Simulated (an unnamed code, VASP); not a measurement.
# Cross-check of CdS between VASP and the unnamed code, part 2 of 2

Wanted: the spread between two codes on one cell, functional and k mesh.  The structure shown is the end of the VASP relaxation below.

VASP 6.6.1 and the unnamed code.

So far: The structure; VASP: relaxation, PBE.

## (3) the unnamed code: single point, PBE

Level of this step: the unnamed code beside VASP: Kohn-Sham DFT, plane waves, PBE (unnamed code).

The unnamed code runs on its default PAW (the set named soft_2) files.

The same cell, functional, mesh and smearing now go to the unnamed code, which takes its cutoff from its data sets.

input.yaml

```yaml
crystal:
  lattice:
    - [8.23072293, 0.0, 0.0]
    - [-4.11536147, 7.12801515, 0.0]
    - [0.0, 0.0, 22.20022321]
  atoms:
    - { symbol: S, position: [0.5, 0.0, 0.36801432] }
    - { symbol: S, position: [0.5, 0.5, 0.36801432] }
    - { symbol: S, position: [0.0, 0.0, 0.36801432] }
    - { symbol: S, position: [0.0, 0.5, 0.36801432] }
    - { symbol: S, position: [0.66666667, 0.83333333, 0.53803315] }
    - { symbol: S, position: [0.66666667, 0.33333333, 0.53803315] }
    - { symbol: S, position: [0.16666667, 0.83333333, 0.53803315] }
    - { symbol: S, position: [0.16666667, 0.33333333, 0.53803315] }
    - { symbol: Cd, position: [0.16666667, 0.83333333, 0.40585379] }
    - { symbol: Cd, position: [0.16666667, 0.33333333, 0.40585379] }
    - { symbol: Cd, position: [0.66666667, 0.83333333, 0.40585379] }
    - { symbol: Cd, position: [0.66666667, 0.33333333, 0.40585379] }
    - { symbol: Cd, position: [0.33333333, 0.66666667, 0.55032708] }
    - { symbol: Cd, position: [0.33333333, 0.16666667, 0.55032708] }
    - { symbol: Cd, position: [0.83333333, 0.66666667, 0.55032708] }
    - { symbol: Cd, position: [0.83333333, 0.16666667, 0.55032708] }
hamiltonian:
  xc: pbe
  pseudopotentials: { kind: paw }
kpoints:
  mp_grid: { grid: [2, 2, 1] }
scf:
  occupations: { method: gaussian, width: 0.05 }
  n_extra_bands: 8
efield:
  axis: 3
  dipole_correction: true
  ramp_width: 0.04
output:
  forces: true
  eigenvalues: true
  write_density: true
  write_potential: true
  elf: true
  volumetric_format: npy
```

The run is started by

```
> dft run input.yaml --threads 8 --pin off --max-ram 18432MiB --backend cpu --events-out ev --progress --plain --runs-dir out
```

Numbers of over 12 decimals in the logs are rounded to 6 here.

Log:

```text
scf.n_extra_bands = 8 over 104 filled bands (N_el = 208.0): the run solves 112 bands
Engine: dft, aarch64-unknown-linux-gnu
Pseudopotentials: kind: paw
Pseudopotential: S, paw, valence charge 6, recommended cutoff 420 eV (normal), S.paw
Pseudopotential: Cd, paw, valence charge 20, recommended cutoff 420 eV (normal), Cd.paw
Functional definition: PBE
  parameter kappa = 0.804
  parameter beta = 0.066725
  exchange = pbe_x(kappa = kappa, mu = beta*pi^2/3)
  correlation = pbe_c(beta = beta)
Crystal: 16 atoms, lattice volume = 1302.459 Å³
Basis set: ecut = 420 eV, 25521 PW (Γ), exchange–correlation on 120×120×300 points (8 copies of the dense FFT grid, shifted against one another)
Bands: 112, of which v1, the nominal top of the filled ones, is band 104 counted from 1 (103 counted from 0)
Symmetry: 24 space group operations
Space group: P3m1 (ITA 156), of the structure as read, at distance tolerance 1.1e-4 Å
k-points: 2 of 4
Non-local potential: S, projectors of the file, l = 0: 2, l = 1: 2, l = 2: 2
Non-local potential: Cd, projectors of the file, l = 0: 3, l = 1: 2, l = 2: 2, l = 3: 1
PAW form: soft (Blöchl's): semilocal exchange-correlation on the pseudo side does not see the compensation charge
PAW one-centre angular grid: S, 110 points (default); XC on 64 Gauss nodes
PAW one-centre angular grid: Cd, 590 points (default); XC on 64 Gauss nodes
Initial density: superposition of atomic densities (neutral atoms: chi_scale 0, normalization atom), corrected by the library's trained network
Initial wavefunctions: pseudopotential atomic-orbital guess
Functional: x = pbe(κ = 0.804, μ = 0.219515), c = pbe(β = 0.066725)
SCF iter   1: F=—  HF=-73257.726023 eV  |F-HF|=—  |Δ(HF+E_count)|=         —  Δρ=8.96e-4  dr2=6.25e-2  ethr=1.77e-3  p=0.975 e·Å  D=1.35e-1 V/Å  ΔV_dip=-3.01 eV  dr2_dipole=3.02e-2  V_vac-E_F(+/−)=3.29/6.30 eV  ⟨swp⟩=7.5  Hψ=1043  notcnv=0
efield: sawtooth ramp at fractional position 0.9392 (placed from the atoms, in the widest stretch of the axis that holds none; the zero of the levels goes with the place), width 0.0400; the density the first Hamiltonian is built on has a dipole p = 0.975 e·Å; the dipole correction subtracts the counter field D = 1.35e-1 V/Å, which shifts the + side's vacuum level by -3.01 eV against the − side's; the planar-averaged density in the ramp window peaks in size at 2.8e-6 e/Å³
preconditioner: auto → LDOS  [metal: Δε(μ)=0.044 eV  Ē_g=9.209 eV  σ=0.050 eV  W_gap=0.45  n_scr=188 (ndim 8)  ℏωp=12.3 eV  f_vac=0.664  D(μ)=12.88/eV (n_scr^D=50)  β→1.0]
SCF iter   2: F=—  HF=-73257.730304 eV  |F-HF|=—  |Δ(HF+E_count)|=   4.28e-3  Δρ=6.61e-4  dr2=9.22e-3  ethr=3.00e-5  p=1.095 e·Å  D=1.52e-1 V/Å  ΔV_dip=-3.38 eV  dr2_dipole=2.34e-4  V_vac-E_F(+/−)=3.13/6.50 eV  ⟨swp⟩=2.5  Hψ=472  notcnv=0  defer=7
SCF iter   3: F=—  HF=-73257.729611 eV  |F-HF|=—  |Δ(HF+E_count)|=   6.93e-4  Δρ=2.97e-4  dr2=2.30e-3  ethr=4.43e-6  p=1.094 e·Å  D=1.52e-1 V/Å  ΔV_dip=-3.37 eV  dr2_dipole=5.14e-4  V_vac-E_F(+/−)=3.11/6.49 eV  ⟨swp⟩=2.0  Hψ=354  notcnv=0  defer=7
SCF iter   4: F=—  HF=-73257.729269 eV  |F-HF|=—  |Δ(HF+E_count)|=   3.42e-4  Δρ=8.80e-5  dr2=2.55e-4  ethr=1.11e-6  p=1.104 e·Å  D=1.53e-1 V/Å  ΔV_dip=-3.40 eV  dr2_dipole=8.35e-5  V_vac-E_F(+/−)=3.09/6.50 eV  ⟨swp⟩=2.0  Hψ=344  notcnv=0  defer=7
SCF iter   5: F=—  HF=-73257.729236 eV  |F-HF|=—  |Δ(HF+E_count)|=   3.36e-5  Δρ=5.56e-5  dr2=6.77e-5  ethr=1.23e-7  p=1.110 e·Å  D=1.54e-1 V/Å  ΔV_dip=-3.42 eV  dr2_dipole=9.91e-8  V_vac-E_F(+/−)=3.08/6.50 eV  ⟨swp⟩=2.0  Hψ=362  notcnv=0  defer=7
SCF iter   6: F=—  HF=-73257.729586 eV  |F-HF|=—  |Δ(HF+E_count)|=   3.51e-4  Δρ=1.24e-5  dr2=4.13e-6  ethr=3.25e-8  p=1.112 e·Å  D=1.54e-1 V/Å  ΔV_dip=-3.43 eV  dr2_dipole=8.99e-8  V_vac-E_F(+/−)=3.07/6.50 eV  ⟨swp⟩=2.0  Hψ=360  notcnv=0  defer=7
SCF iter   7: F=—  HF=-73257.729588 eV  |F-HF|=—  |Δ(HF+E_count)|=   1.93e-6  Δρ=5.10e-6  dr2=5.41e-7  ethr=1.99e-9  p=1.112 e·Å  D=1.55e-1 V/Å  ΔV_dip=-3.43 eV  dr2_dipole=6.24e-8  V_vac-E_F(+/−)=3.07/6.50 eV  ⟨swp⟩=2.0  Hψ=362  notcnv=0  defer=7
SCF iter   8: F=-73257.729589 eV  HF=-73257.729589 eV  |F-HF|=1.67e-7  |Δ(HF+E_count)|=   1.56e-7  Δρ=1.29e-6  dr2=3.44e-8  ethr=4.81e-11  p=1.112 e·Å  D=1.55e-1 V/Å  ΔV_dip=-3.43 eV  dr2_dipole=2.59e-9  V_vac-E_F(+/−)=3.07/6.50 eV  ⟨swp⟩=15.5  Hψ=1769  notcnv=0
SCF 1 converged in 8 iterations: F = -73257.729589 eV  dr2 = 3.44e-8
  greatest PAW one-centre occupation: 1.000 electrons in one spin orbital (limit 2), on the Cd atom at site 15 (counted from 0), in its partial waves of l = 0
WARN: The input density's exchange-correlation potential varies sharply where the density is thin. Do not read a vacuum level from v_tot or v_xc, or from such a field of the output density. On a cell that repeats whose density bears no net charge and no dipole along the vacuum's axis use v_es (v_loc + v_h of the components); under efield.dipole_correction with no amplitude use v_es + v_field, which holds any external [...]
SCF converged after 8 iterations
Free energy (F): -73257.729589 eV
Harris-Foulkes:  -73257.729589 eV  (|F-HF|=1.67e-7)
Internal energy: -73257.710811 eV  (E = F + TS)
E sigma→0 (E₀):  -73257.720200 eV
Entropy (-TS):   -0.018777 eV (-1.174 meV/atom)
Fermi energy:    -0.970360 eV
Dipole field:    D = 0.154480 V/Å  (p = 1.111923 e·Å, saw-weighted, corrected)
Work function:   Φ+ = 3.0730 eV   Φ− = 6.5025 eV
Levels:          The Fermi level and band energies are counted from a zero that moves with the ramp; work functions are not
--- Per-component energies (eV) ---
  E_band       = -5900.610612
  E_kinetic    = 4890.352003
  E_local      = -162702.993654  (includes V_loc(G=0)·N_el)
  E_nonlocal   = 495.604424
  E_hartree    = 79126.184542
  E_xc         = -2187.803381
  E_vxc        = -2467.984289  (∫ρ·V_xc dr)
  E_paw        = -37467.700738  (= ΣΔE_a)
  E_vpaw       = -4358.749213  (= ΣTr[D̂ρ^β])
  E_aug_tail   = 0.000119  (compensation charges beyond the density's cutoff)
  E_efield     = 0.085885  (sawtooth field / dipole correction)
  E_vefield    = -9.197955  (∫n·V_field dr)
  E_ewald      = 44588.559988
  E_smearing   = -0.018777  (= −TS)
  E_closure    = -0.000000  (closes the sum)
  Σ components = -73257.729589   (vs F -73257.729589, Δ=0.00e0)
--- Forces (eV/Å), atoms counted from 1 ---
  atom   1  S      0.00000000     0.00000000     0.66179918
  atom   2  S      0.00000000     0.00000000     0.66179918
  atom   3  S      0.00000000     0.00000000     0.66179918
  atom   4  S      0.00000000     0.00000000     0.66179918
  atom   5  S      0.00000000     0.00000000     0.01394260
  atom   6  S      0.00000000     0.00000000     0.01394260
  atom   7  S      0.00000000     0.00000000     0.01394260
  atom   8  S      0.00000000     0.00000000     0.01394260
  atom   9  Cd    -0.00000000    -0.00000000    -0.67607431
  atom  10  Cd    -0.00000000    -0.00000000    -0.67607431
  atom  11  Cd    -0.00000000    -0.00000000    -0.67607431
  atom  12  Cd    -0.00000000    -0.00000000    -0.67607431
  atom  13  Cd    -0.00000000    -0.00000000     0.00033494
  atom  14  Cd    -0.00000000    -0.00000000     0.00033494
  atom  15  Cd    -0.00000000     0.00000000     0.00033494
  atom  16  Cd    -0.00000000    -0.00000000     0.00033494
  max |Σ_I F_I| component: 9.64e-6 eV/Å
--- Band table (eV) ---
  k-point 0: bands = [... 100 lower, -1.8378, -1.8378, -0.9916, -0.9916, -0.9746, 0.7169, 0.7169, 0.7169, ... 4 higher]
  k-point 1: bands = [... 100 lower, -1.7259, -1.7259, -1.5254, -1.5254, 0.3285, 0.3285, 1.0738, 1.0738, ... 4 higher]
```

The job ended after 6.7 s (8 threads of Arm Neoverse N1, shared host; peak memory 1.8 GiB).

The column dr2 measures how far the density is from self-consistency, as an energy; F and HF (Harris–Foulkes) agree once it is small.

## (4) Side by side

Known differences besides the PAW data sets themselves: the data sets hold 208 valence electrons in the unnamed code (default PAW (the set named soft_2) files) and 144 in VASP; the cutoff is 420 eV in the unnamed code and 400 eV in VASP (PREC = Normal, projectors in real space); VASP leaves aspherical gradient terms in its spheres out (LASPH is not set), the unnamed code keeps them. Total energies have different zeros and are not compared.

Forces on 10 of the 16 atoms, picked by the larger force of the two programs (eV/Å; atoms numbered as in POSCAR):

| atom | unnamed code x, y, z | VASP x, y, z |
| --- | --- | --- |
| S1 | 0.000, 0.000, 0.662 | 0.000, 0.000, 0.644 |
| S2 | 0.000, 0.000, 0.662 | 0.000, 0.000, 0.644 |
| S3 | 0.000, 0.000, 0.662 | 0.000, 0.000, 0.644 |
| S4 | 0.000, 0.000, 0.662 | 0.000, 0.000, 0.644 |
| S6 | 0.000, 0.000, 0.014 | 0.000, 0.000, 0.000 |
| S8 | 0.000, 0.000, 0.014 | 0.000, 0.000, 0.000 |
| Cd9 | 0.000, 0.000, -0.676 | 0.000, 0.000, -0.646 |
| Cd10 | 0.000, 0.000, -0.676 | 0.000, 0.000, -0.646 |
| Cd11 | 0.000, 0.000, -0.676 | 0.000, 0.000, -0.646 |
| Cd12 | 0.000, 0.000, -0.676 | 0.000, 0.000, -0.646 |

The forces differ by 11 meV/Å r.m.s., which is 4.2 % of the r.m.s. force of 0.26 eV/Å (both taken over all components, held atoms included).

## (5) Outcome

| Quantity | Value |
| --- | --- |
| r.m.s. force difference (single point, PBE) | 4.2 % of the r.m.s. force |

What this shows: The r.m.s. force difference is 4.2 % of the r.m.s. force (single point, PBE), beyond the 3 % picked in this series as the mark of a large difference. How closely two codes agree says nothing of how well the functional describes the real material.

[Lines on the potential files, build, host, timing and source positions are cut from VASP's logs without a mark.]

[Logs are printed without paths, hosts, clocks, repeated set-up lines and the standing remarks that a program may print on its own settings, such as how far it seeks lower states.]

[Hosts, paths, dates, database ids (printed as entryN), source tags and the programs' standing remarks are cut or masked in the printed files.]
